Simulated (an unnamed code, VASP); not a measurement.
# GaP in two plane-wave programs, part 3 of 3

One calculation is typed for both programs; each brings its own data sets. How far apart do they land? The cell is taken from a series of runs on this material, whose earlier steps may have relaxed, scaled, displaced or heated it; both programs get it as it stands.

VASP 6.6.1 and the unnamed code.

So far: The structure; the unnamed code: zone-centre phonons, PBE, pair 1; VASP: zone-centre phonons, PBE, pair 1; Differences.

## 5. VASP: zone-centre phonons, PBE, pair 2

Level of this step: PBE; plane waves and PAW (P, Ga_d) (VASP).

Second derivatives magnify differences that forces hide, and they need a tight electronic threshold. The cell compared in this pair holds 41.09 Å³, against 40.44 Å³ for the pair before.

INCAR reads:

```
SYSTEM = GaP
PREC = Accurate
ENCUT = 500
EDIFF = 1E-08
NELM = 120
ISMEAR = 0
SIGMA = 0.01
LREAL = .FALSE.
ALGO = Normal
GGA = PE
NBANDS = 15
LORBIT = 11
LWAVE = .FALSE.
LCHARG = .FALSE.
ISIF = 2
IBRION = 8
LEPSILON = .TRUE.
LASPH = .TRUE.
GGA_COMPAT = .FALSE.
EFERMI = MIDGAP
KPAR = 2
```

POSCAR reads:

```
GaP
1.0
    0.0262116345      2.7519389669      2.7519389669
    2.7519389669      0.0262116345      2.7519389669
    2.7519389669      2.7519389669      0.0262116345
P Ga
1 1
Direct
    0.7506391687      0.7506391687      0.7506391687
    0.9993608313      0.9993608313      0.9993608313
```

KPOINTS reads:

```
Automatic mesh
0
Gamma
12 12 12
0 0 0
```

PAW data sets: P and Ga_d (PBE family, release 64).

Command:

```console
$ mpirun -np 2 vasp_std
```

Numbers of over 12 decimals in the logs are rounded to 6 here.

What it wrote:

```text
[... set-up lines as in an earlier step ...]
 entering main loop
       N       E                     dE             d eps       ncg     rms          rms(c)
DAV:   1     0.797083707257E+02    0.79708E+02   -0.89821E+03  5838   0.168E+03
DAV:   2    -0.319167396281E+01   -0.82900E+02   -0.79064E+02  6307   0.314E+02
DAV:   3    -0.928549628958E+01   -0.60938E+01   -0.60700E+01  7154   0.681E+01
DAV:   4    -0.938567715144E+01   -0.10018E+00   -0.10015E+00  7032   0.946E+00
[...]
DAV:  13    -0.912305780381E+01   -0.35680E-06   -0.97097E-07  7028   0.822E-03    0.176E-03
DAV:  14    -0.912305778504E+01    0.18769E-07   -0.40688E-08  7308   0.221E-03    0.127E-03
DAV:  15    -0.912305778654E+01   -0.15052E-08   -0.37430E-09  5355   0.450E-04
   1 F= -.91230578E+01 E0= -.91230578E+01  d E =0.000000E+00
 Linear response reoptimize wavefunctions to high precision
DAV:   1    -0.912305778795E+01   -0.14052E-08   -0.91680E-10  5341   0.284E-04
DAV:   2    -0.912305778798E+01   -0.27285E-10   -0.14836E-10  3997   0.108E-04
 Linear response G [H, r] |phi>, progress :
  Direction:   1
[...]
RMM:  10    -0.478336977233E-01   -0.74742E-08   -0.40082E-08 27807   0.137E-04    0.730E-06
 first order change of Fermi-energy   0.10001E+01
 force on displaced ion       1 direction 1 :  -9.660   0.091   0.091
 Born effective charge ion    1 direction 1 :  -2.204  -0.019  -0.019
 Linear response progress:
  Degree of freedom:   2/  2
       N       E                     dE             d eps       ncg     rms          rms(c)
RMM:   1    -0.164169696183E+00   -0.16417E+00    0.82243E-02 18027   0.809E+00
RMM:   2    -0.162671894286E+00    0.14978E-02   -0.24871E-02 27821   0.140E+00    0.518E-02
RMM:   3    -0.163092822314E+00   -0.42093E-03   -0.36347E-03 29174   0.412E-01    0.393E-02
RMM:   4    -0.162898204342E+00    0.19462E-03   -0.11837E-03 30311   0.162E-01    0.126E-02
[...]
RMM:  12    -0.162893252949E+00    0.15824E-08    0.18923E-07 30461   0.117E-04    0.209E-06
RMM:  13    -0.162893264772E+00   -0.11823E-07    0.13867E-07 30323   0.607E-05    0.181E-06
RMM:  14    -0.162893270972E+00   -0.62004E-08    0.53055E-08 29519   0.341E-05    0.101E-06
 first order change of Fermi-energy  -0.99965E+00
 force on displaced ion       2 direction 1 :  -9.678   0.100   0.100
 Born effective charge ion    2 direction 1 :   2.193   0.019   0.019
 Born effective charges drift removed
 Linear response finished
```

OUTCAR, selected parts (step 5):

```text
  Total        0.3126165      0.3126165      0.3126165     -0.1622947     -0.1622947     -0.1622947
  in kB       12.1906105     12.1906105     12.1906105     -6.3287513     -6.3287513     -6.3287513
  external PRESSURE =      12.1906105 kB  Pullay stress =       0.0000000 kB

 POSITION                                       TOTAL-FORCE (eV/Angst)
 -----------------------------------------------------------------------------------
      4.15110      4.15110      4.15110        -0.000848     -0.000848     -0.000848
      5.52655      5.52655      5.52655         0.000848      0.000848      0.000848
 -----------------------------------------------------------------------------------
    total drift:                               -0.000044     -0.000044     -0.000044

 MACROSCOPIC STATIC DIELECTRIC TENSOR (including local field effects in DFT)
 ------------------------------------------------------
          10.606836     0.077537     0.077537
           0.077537    10.606836     0.077537
           0.077537     0.077537    10.606836
 ------------------------------------------------------

 MACROSCOPIC STATIC DIELECTRIC TENSOR IONIC CONTRIBUTION
 ------------------------------------------------------
           2.203050     0.061642     0.061642
           0.061642     2.203050     0.061642
           0.061642     0.061642     2.203050
 ------------------------------------------------------

[... 1 part as in an earlier step ...]

[... 1 further part left out ...]
```

## 6. The unnamed code: zone-centre phonons, PBE, pair 2

The same cell, functional and mesh now go to the unnamed code, which takes its cutoff from its data sets.

The cell is taken from a series of runs on this material, whose earlier steps may have relaxed, scaled, displaced or heated it; both programs get it as it stands.

input.yaml reads:

```yaml
crystal:
  lattice:
    - [0.0262116345, 2.7519389669, 2.7519389669]
    - [2.7519389669, 0.0262116345, 2.7519389669]
    - [2.7519389669, 2.7519389669, 0.0262116345]
  atoms:
    - { symbol: P, position: [0.7506391687, 0.7506391687, 0.7506391687] }
    - { symbol: Ga, position: [-0.0006391687, -0.0006391687, -0.0006391687] }
kpoints:
  mp_grid: { grid: [12, 12, 12] }
hamiltonian:
  xc: pbe
  pseudopotentials: { kind: paw, paw: { folder: soft_1 } }
scf:
  occupations: { method: fixed }
output:
  eigenvalues: true
phonons:
  method: dfpt
  dielectric: true
  rigid_motions: translations
```

Command:

```console
$ dft run input.yaml --threads 4 --pin off --max-ram 10240MiB --backend cpu --events-out ev --progress --plain --runs-dir out
```

What it wrote:

```text
[...]
Crystal: 2 atoms, lattice volume = 41.086 Å³
Basis set: ecut = 420 eV, 821 PW (Γ), exchange–correlation on 54×54×54 points (8 copies of the dense FFT grid, shifted against one another)
Bands: 13, of which v1, the nominal top of the filled ones, is band 9 counted from 1 (8 counted from 0)
Symmetry: 6 space group operations
k-points: 476 of 1728 (irreducible under 2 space group operations, time reversal used)
[...]
optical modes at Γ + LO–TO along q̂ = [1.0000, 0.0000, 0.0000]:
      ω (cm⁻¹)  modes    IR ((D/Å)²/amu)
[...]
optical modes at Γ + LO–TO along q̂ = [0.0000, 1.0000, 0.0000]:
      ω (cm⁻¹)  modes    IR ((D/Å)²/amu)
[...]
385.40      1             5.0569
  optical modes at Γ + LO–TO along q̂ = [0.0000, 0.0000, 1.0000]:
      ω (cm⁻¹)  modes    IR ((D/Å)²/amu)
        349.46      1             5.1587
        352.95      1             4.9900
        385.40      1             5.0569
[key lines of the parts left out:]
SCF converged after 9 iterations
Free energy (F): -4539.560050 eV
Fermi energy:    6.921975 eV
```

It took 48 s on 4 threads of Arm Neoverse V1, shared host; peak memory 1.1 GiB.

## 7. Differences

The two programs side by side:

```tsv
quantity	unnamed code	VASP	difference
ε∞ xx	10.49	10.61	-1.09 %
ε∞ yy	10.49	10.61	-1.09 %
ε∞ zz	10.49	10.61	-1.09 %
Born charge of P1 (mean of the diagonal) (e)	-2.17	-2.20	+0.03
Born charge of Ga2 (mean of the diagonal) (e)	2.17	2.20	-0.03
optical mode 1 (cm⁻¹)	347.9	346.7	+0.34 %
optical mode 2 to 3 (cm⁻¹)	352.9	351.8	+0.33 %
```

Modes are paired by rising frequency, not by their patterns, so a pair may set unlike modes beside each other; they are those without the splitting of longitudinal modes.

## 8. What came out

| Item | Value |
| --- | --- |
| r.m.s. difference of the optical zone-centre modes, each program's sorted by frequency (zone-centre phonons, PBE, pair 1) | 1.2 cm⁻¹ |
| difference in ε∞ xx (zone-centre phonons, PBE, pair 1) | -1.0 % |
| r.m.s. difference of the optical zone-centre modes, each program's sorted by frequency (zone-centre phonons, PBE, pair 2) | 1.2 cm⁻¹ |
| difference in ε∞ xx (zone-centre phonons, PBE, pair 2) | -1.1 % |

What this shows: The r.m.s. difference of the optical zone-centre modes, each program's sorted by frequency is 1.2 cm⁻¹ (zone-centre phonons, PBE, pair 1). Among the rows given in per cent, the largest difference of the zone-centre phonons, PBE, pair 1 pair is in ε∞ xx, -1.0 %. Among the rows given in per cent, the largest difference of the zone-centre phonons, PBE, pair 2 pair is in ε∞ xx, -1.1 %. How closely two codes agree says nothing of how well the functional describes the real material.

[Lines on the potential files, build, host, timing and source positions are cut from VASP's logs without a mark.]

[Logs are printed without paths, hosts, clocks, repeated set-up lines and the standing remarks that a program may print on its own settings, such as how far it seeks lower states.]

[Hosts, paths, dates, database ids (printed as entryN), source tags and the programs' standing remarks are cut or masked in the printed files.]

[VASP runs that did not converge can be left out without a line of their own.]
